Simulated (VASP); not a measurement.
**Ta4Al3O16 (a cell with a defect): single point with PBE**

Ta4Al3O16 (a cell with a defect):

```xyz
23
Lattice="0.0000 7.6581 0.0000 6.1528 -1.9145 0.0000 1.9926 0.0000 -6.2287" Properties=species:S:1:pos:R:3 pbc="T T T"
Ta    2.8508    0.0369   -4.7986
Ta    5.2943    1.9160   -1.3672
Ta    2.8952    3.7932   -4.7770
Ta    5.3016    5.7517   -1.4259
Al    2.8164    0.0362   -1.1159
Al    2.8328    3.8005   -1.0959
Al    5.3885    5.7569   -5.0217
O     2.6867    0.0274   -2.9561
O     5.6288    1.9239   -3.1449
O     4.8263   -0.2031   -5.4387
O     3.1799    1.9171   -1.1482
O     0.9596    0.0387   -0.8406
O     7.2693    1.9308   -5.4413
O     3.2201    1.9049   -4.8820
O     4.7954   -0.0069   -1.2404
O     2.7167    3.8064   -2.9264
O     5.4931    5.7535   -3.2382
O     4.8599    4.0455   -5.4244
O     3.1855    5.7495   -1.0563
O     0.9943    3.7875   -0.8213
O     7.1683    5.7537   -5.4166
O     3.1766    5.7526   -4.7967
O     4.8187    3.8462   -1.2322
```

```yaml
Program: VASP 6.6.1
Task: single point
Functional: PBE
Potentials_or_basis: VASP PAW PBE potentials, release 64 (Ta_pv, Al, O)
Cutoff: 520 eV
k_mesh: 2 × 3 × 2
Occupations: gaussian, width 0.1 eV
Spin: no spin polarisation
```

```
Pressure               : 2.5 GPa
Largest force          : 0.253 eV/Å
Band gap on the k mesh : none (metal or under the smearing width)
```

Forces in eV/Å, atoms in the order of the input:
```
Ta   0.039 -0.023 -0.099
Ta  -0.071  0.004  0.169
Ta   0.090  0.010 -0.053
Ta  -0.054 -0.002  0.115
Al  -0.010  0.003 -0.010
Al  -0.008 -0.004 -0.003
Al   0.023 -0.003  0.008
O   -0.009  0.007  0.164
O    0.048  0.001 -0.248
O    0.038 -0.014 -0.012
O   -0.045  0.002 -0.004
O    0.120  0.002  0.018
O   -0.130  0.002 -0.009
O    0.015  0.014 -0.004
O   -0.034  0.008  0.008
O   -0.013  0.000  0.154
O    0.015 -0.001 -0.191
O    0.043  0.016 -0.018
O   -0.032 -0.001  0.005
O    0.092 -0.002  0.003
O   -0.099  0.005 -0.004
O    0.014 -0.007  0.002
O   -0.032 -0.019  0.009
```

Stress tensor (GPa, compression positive):
```
1.58 0.04 0.72
0.04 3.86 0.05
0.72 0.05 2.13
```

Levels at points of the mesh, in eV from the Fermi level:
```tsv
k point	band 70	band 71	band 72	band 73	band 74	band 75	band 76	band 77	band 78	band 79
(0.00, 0.00, 0.00)	-0.56	-0.41	-0.32	-0.17	-0.05	0.04	0.31	4.26	4.56	4.82
(0.50, 0.00, 0.00)	-0.51	-0.47	-0.23	-0.19	-0.06	0.03	0.08	4.57	4.71	4.73
(0.00, 0.00, 0.50)	-0.58	-0.46	-0.37	-0.27	-0.12	-0.03	0.14	4.14	4.56	4.79
(0.50, 0.00, 0.50)	-0.48	-0.39	-0.29	-0.24	-0.21	-0.13	0.00	4.55	4.69	4.79
```

Wall time 5.8 min on 1 thread of Intel(R) Xeon(R) Platinum 8488C (Sapphire Rapids), on a shared host, peak memory 0.44 GiB.

Caveat: the k mesh is coarse (spacing up to 0.50 Å⁻¹), so the values aren't converged; an odd number of electrons without spin polarisation forces a metal; a magnetic or distorted state may lie lower. The run has no spin-orbit coupling, so splittings on Ta are missing.
